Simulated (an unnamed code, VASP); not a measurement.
# Cross-check of Te2Mo between VASP and the unnamed code

Aim: how closely do two programs agree when they are given the same cell, functional and k mesh? The cell is taken from a series of runs on this material, whose earlier steps may have relaxed, scaled, displaced or heated it; both programs get it as it stands.

Main program and level: unnamed code; plane waves, with VASP 6.6.1 beside it; single point at r2SCAN.

**1. Starting point**

The cell holds 12 atoms: 8 Te and 4 Mo. Its edges and angles: a = 3.436 Å, b = 3.436 Å, c = 70.500 Å, α = 90.0°, β = 90.0°, γ = 120.0°. It derives from Te2Mo. Vacuum lies along c.

**2. VASP: single point, r2SCAN**

With cell and atoms fixed, the geometry can't cause a difference; cores, projectors, grids and the points listed under the comparison can.

Lines of VASP's logs that name or quote its potential files are left out.

Contents of INCAR:

```
SYSTEM = Te2Mo
PREC = Accurate
ENCUT = 440
EDIFF = 1E-06
NELM = 300
ISMEAR = 0
SIGMA = 0.01
LREAL = .FALSE.
ALGO = Normal
METAGGA = R2SCAN
LASPH = .TRUE.
NBANDS = 64
LORBIT = 11
LWAVE = .FALSE.
LCHARG = .FALSE.
ISIF = 2
LDIPOL = .TRUE.
IDIPOL = 3
DIPOL = 0.5 0.5 0.5
LVHAR = .TRUE.
GGA_COMPAT = .FALSE.
EFERMI = MIDGAP
NELMDL = -8
LMIXTAU = .TRUE.
KPAR = 2
AMIX = 0.1
BMIX = 1E-04
```

Contents of POSCAR:

```
Te2Mo
1.0
    3.4364759577      0.0000000000      0.0000000000
   -1.7182379789      2.9760754789      0.0000000000
    0.0000000000      0.0000000000     70.5000000000
Te Mo
8 4
Direct
    0.3333333332      0.6666666666      0.3323886752
    0.3333333332      0.6666666666      0.3839389242
    0.6666666666      0.3333333332      0.4270085572
    0.6666666666      0.3333333332      0.4784922028
    0.3333333332      0.6666666666      0.5215077972
    0.3333333332      0.6666666666      0.5729914428
    0.6666666666      0.3333333332      0.6160610758
    0.6666666666      0.3333333332      0.6676113248
    0.6666666666      0.3333333332      0.3581347587
    0.3333333332      0.6666666666      0.4527494713
    0.6666666666      0.3333333332      0.5472505287
    0.3333333332      0.6666666666      0.6418652413
```

Contents of KPOINTS:

```
Automatic mesh
0
Gamma
6 6 1
0 0 0
```

Potentials, in the order of the species: Te and Mo_sv (PBE family, release 64).

Command:

```sh
mpirun -np 2 vasp_std
```

Numbers of over 12 decimals in the logs are rounded to 6 here.

Output:

```text
[banner, memory and clock lines left out]
running    2 mpi-ranks, on    1 nodes
 distrk:  each k-point on    1 cores,    2 groups
 distr:  one band on    1 cores,    1 groups

 POSCAR found type information on POSCAR TeMo
 POSCAR found :  2 types and      12 ions
|                                                                             |
|               ----> ADVICE to this user running VASP <----                  |
|                                                                             |
|     You enforced a specific xc type in the INCAR file but a different       |
|     [... a line on the potential file left out ...]
|     I HOPE YOU KNOW WHAT YOU ARE DOING!                                     |
|                                                                             |

 LDA part: xc-table for (None), standard interpolation
|                                                                             |
|           W    W    AA    RRRRR   N    N  II  N    N   GGGG   !!!           |
|           W    W   A  A   R    R  NN   N  II  NN   N  G    G  !!!           |
|           W    W  A    A  R    R  N N  N  II  N N  N  G       !!!           |
|           W WW W  AAAAAA  RRRRR   N  N N  II  N  N N  G  GGG   !            |
|           WW  WW  A    A  R   R   N   NN  II  N   NN  G    G                |
|           W    W  A    A  R    R  N    N  II  N    N   GGGG   !!!           |
|                                                                             |
|     One of the lattice vectors is very long (>50 A), but AMIN is rather     |
|     large. This can spoil convergence since charge sloshing might occur     |
|     along the long lattice vector. If problems with convergence are         |
|     observed, try to decrease AMIN to a smaller value (e.g. 0.01).          |
|     Note: This warning only applies if the self-consistency cycle is        |
|     used.                                                                   |
|                                                                             |

 POSCAR, INCAR and KPOINTS ok, starting setup
 FFT: planning ... GRIDC
 FFT: planning ... GRID_SOFT
 FFT: planning ... GRID
 WAVECAR not read
 entering main loop
       N       E                     dE             d eps       ncg     rms          rms(c)
DAV:   1     0.511293298267E+03    0.51129E+03   -0.47877E+04  1136   0.115E+03
DAV:   2    -0.279548303501E+03   -0.79084E+03   -0.77446E+03  1152   0.280E+02
DAV:   3    -0.339315768178E+03   -0.59767E+02   -0.58676E+02  1080   0.684E+01
DAV:   4    -0.341776104361E+03   -0.24603E+01   -0.24347E+01  1248   0.129E+01
DAV:   5    -0.341834327669E+03   -0.58223E-01   -0.58042E-01  1176   0.220E+00
DAV:   6    -0.341836149114E+03   -0.18214E-02   -0.18201E-02  1288   0.351E-01
DAV:   7    -0.341836183826E+03   -0.34712E-04   -0.34708E-04  1176   0.539E-02
DAV:   8    -0.341836185332E+03   -0.15062E-05   -0.15050E-05  1112   0.909E-03    0.372E+01
DAV:   9    -0.318853360855E+03    0.22983E+02   -0.27309E+00   904   0.902E+00    0.285E+01
DAV:  10    -0.308881640050E+03    0.99717E+01   -0.10915E+01   936   0.162E+01    0.112E+01
DAV:  11    -0.308345988320E+03    0.53565E+00   -0.11604E+00  1040   0.424E+00    0.657E+00
DAV:  12    -0.310461685617E+03   -0.21157E+01   -0.10780E+00  1064   0.443E+00    0.377E+00
DAV:  13    -0.310400309255E+03    0.61376E-01   -0.35906E-01   976   0.281E+00    0.290E+00
DAV:  14    -0.310251487535E+03    0.14882E+00   -0.10483E-01  1104   0.137E+00    0.247E+00
[...]
DAV:  21    -0.310383615052E+03    0.16488E-02   -0.48483E-04  1016   0.105E-01    0.966E-02
DAV:  22    -0.310386688116E+03   -0.30731E-02   -0.19741E-03   928   0.201E-01    0.885E-02
DAV:  23    -0.310386824718E+03   -0.13660E-03   -0.23135E-04  1016   0.667E-02    0.459E-02
DAV:  24    -0.310386871031E+03   -0.46312E-04   -0.39321E-05   992   0.337E-02    0.313E-02
DAV:  25    -0.310386885682E+03   -0.14652E-04   -0.15512E-05   832   0.188E-02    0.276E-02
DAV:  26    -0.310386887579E+03   -0.18965E-05   -0.71054E-06  1016   0.149E-02    0.199E-02
DAV:  27    -0.310386892788E+03   -0.52086E-05   -0.27652E-06   744   0.676E-03    0.855E-03
DAV:  28    -0.310386892806E+03   -0.18632E-07   -0.10669E-06   592   0.522E-03
   1 F= -.31038689E+03 E0= -.31038689E+03  d E =0.000000E+00
```

OUTCAR, selected parts (step 2):

```text
ion  position               nearest neighbor table
   1  0.333  0.667  0.332-   9 2.69   9 2.69   9 2.69   2 3.63
   2  0.333  0.667  0.384-   9 2.69   9 2.69   9 2.69   3 3.63   3 3.63   3 3.63   1 3.63
   3  0.667  0.333  0.427-  10 2.69  10 2.69  10 2.69   2 3.63   2 3.63   2 3.63   4 3.63
   4  0.667  0.333  0.478-  10 2.69  10 2.69  10 2.69   5 3.62   5 3.62   5 3.62   3 3.63
   5  0.333  0.667  0.522-  11 2.69  11 2.69  11 2.69   4 3.62   4 3.62   4 3.62   6 3.63
   6  0.333  0.667  0.573-  11 2.69  11 2.69  11 2.69   7 3.63   7 3.63   7 3.63   5 3.63
   7  0.667  0.333  0.616-  12 2.69  12 2.69  12 2.69   6 3.63   6 3.63   6 3.63   8 3.63
   8  0.667  0.333  0.668-  12 2.69  12 2.69  12 2.69   7 3.63
   9  0.667  0.333  0.358-   1 2.69   1 2.69   1 2.69   2 2.69   2 2.69   2 2.69
  10  0.333  0.667  0.453-   3 2.69   3 2.69   3 2.69   4 2.69   4 2.69   4 2.69
  11  0.667  0.333  0.547-   6 2.69   6 2.69   6 2.69   5 2.69   5 2.69   5 2.69
  12  0.333  0.667  0.642-   8 2.69   8 2.69   8 2.69   7 2.69   7 2.69   7 2.69

  LATTYP: Found a hexagonal cell.
 ALAT       =     3.4364759577
 C/A-ratio  =    20.5152024538

 Subroutine GETGRP returns: Found 12 space group operations
 (whereof 12 operations were pure point group operations)

The static configuration has the point symmetry D_3d.

 Found      7 irreducible k-points:

   k-points           NKPTS =      7   k-points in BZ     NKDIM =      7   number of bands    NBANDS=     64

   dimension x,y,z NGX =    24 NGY =   24 NGZ =  486
   dimension x,y,z NGXF=    48 NGYF=   48 NGZF=  972

   ENCUT  =  440.0 eV  32.34 Ry    5.69 a.u.   5.88  5.88120.58*2*pi/ulx,y,z

   NELECT =     104.0000    total number of electrons

 k-points in reciprocal lattice and weights: Automatic mesh
   0.00000000  0.00000000  0.00000000       0.028
   0.16666667 -0.00000000  0.00000000       0.167
   0.33333333 -0.00000000  0.00000000       0.167
   0.50000000  0.00000000  0.00000000       0.083
   0.16666667  0.16666667  0.00000000       0.167
   0.33333333  0.16666667  0.00000000       0.333
   0.33333333  0.33333333  0.00000000       0.056

 dipolmoment           0.000000      0.000000      0.000000 electrons x Angstroem

 average (electrostatic) potential at core
       1 -98.6492       2 -98.6669       3 -98.6792       4 -98.6777       5 -98.6777
       6 -98.6792       7 -98.6669       8 -98.6492       9 -86.0917      10 -86.0890
      11 -86.0890      12 -86.0917

 E-fermi :   1.0835

 k-point     1 :       0.0000    0.0000    0.0000
  band No.  band energies     occupation
    ...
     48      -0.4386      2.00000
     49      -0.4386      2.00000
     50       0.6434      2.00000
     51       0.6787      2.00000
     52       0.7046      2.00000
     53       3.7703      0.00000
     54       3.7703      0.00000
     55       3.8081      0.00000
     56       3.8081      0.00000
     57       3.8743      0.00000
    ...

 k-point     2 :       0.1667   -0.0000    0.0000
  band No.  band energies     occupation
    ...
     48      -0.4558      2.00000
     49      -0.4533      2.00000
     50       0.1193      2.00000
     51       0.1922      2.00000
     52       0.3176      2.00000
     53       2.6716      0.00000
     54       2.7195      0.00000
     55       2.8280      0.00000
     56       2.8943      0.00000
     57       3.0172      0.00000
    ...

 k-point     3 :       0.3333   -0.0000    0.0000
  band No.  band energies     occupation
    ...
     48      -0.6319      2.00000
     49      -0.3324      2.00000
     50      -0.2357      2.00000
     51      -0.1413      2.00000
     52      -0.0876      2.00000
     53       1.8802      0.00000
     54       2.0096      0.00000
     55       2.2108      0.00000
     56       2.2176      0.00000
     57       2.3173      0.00000
    ...

  Total       14.1164247     14.1164248     10.4772401     -0.0000000      0.0000000      0.0000000
  in kB       31.3681518     31.3681518     23.2815081     -0.0000000      0.0000000      0.0000000
  external PRESSURE =      28.6726039 kB  Pullay stress =       0.0000000 kB

  energy-cutoff  :      440.00
  volume of cell :      721.02
      direct lattice vectors                 reciprocal lattice vectors
     3.436475958  0.000000000  0.000000000     0.290995779  0.168006492  0.000000000
    -1.718237979  2.976075479  0.000000000     0.000000000  0.336012983  0.000000000
     0.000000000  0.000000000 70.500000000     0.000000000  0.000000000  0.014184397

 POSITION                                       TOTAL-FORCE (eV/Angst)
 -----------------------------------------------------------------------------------
     -0.00000      1.98405     23.43340         0.000000      0.000000     -0.315338
     -0.00000      1.98405     27.06769         0.000000     -0.000000     -0.112587
      1.71824      0.99203     30.10410        -0.000000     -0.000000      0.073696
      1.71824      0.99203     33.73370         0.000000     -0.000000     -0.082436
     -0.00000      1.98405     36.76630        -0.000000      0.000000      0.082436
     -0.00000      1.98405     40.39590         0.000000     -0.000000     -0.073696
      1.71824      0.99203     43.43231        -0.000000      0.000000      0.112587
      1.71824      0.99203     47.06660        -0.000000     -0.000000      0.315338
      1.71824      0.99203     25.24850         0.000000     -0.000000     -0.091807
     -0.00000      1.98405     31.91884        -0.000000     -0.000000     -0.003803
      1.71824      0.99203     38.58116         0.000000     -0.000000      0.003803
     -0.00000      1.98405     45.25150        -0.000000     -0.000000      0.091807
 -----------------------------------------------------------------------------------
    total drift:                                0.000002      0.000003     -0.000000

  FREE ENERGIE OF THE ION-ELECTRON SYSTEM (eV)
  ---------------------------------------------------
  free  energy   TOTEN  =      -310.3868928062 eV

  energy  without entropy=     -310.3868928062  energy(sigma->0) =     -310.38689281

 vacuum level on the upper side and lower side of the slab         5.350         5.350

 total charge
# of ion       s       p       d       tot
------------------------------------------
    1        1.392   2.039   0.070   3.501
    2        1.397   2.036   0.076   3.510
    3        1.397   2.036   0.077   3.510
    4        1.397   2.037   0.077   3.511
    5        1.397   2.037   0.077   3.511
    6        1.397   2.036   0.077   3.510
    7        1.397   2.036   0.076   3.510
    8        1.392   2.039   0.070   3.501
    9        2.254   6.163   4.008  12.425
   10        2.255   6.163   4.014  12.431
   11        2.255   6.163   4.014  12.431
   12        2.254   6.163   4.008  12.425
--------------------------------------------------
tot         20.187  40.948  16.643  77.778

[... 3 further parts left out ...]
```

This run has no spin polarisation, so a moment on Mo, if there is one, isn't seen.

(Continued in part 2 of 2.)

[Lines on the potential files, build, host, timing and source positions are cut from VASP's logs without a mark.]

[Logs are printed without paths, hosts, clocks, repeated set-up lines and the standing remarks that a program may print on its own settings, such as how far it seeks lower states.]

[Hosts, paths, dates, database ids (printed as entryN), source tags and the programs' standing remarks are cut or masked in the printed files.]
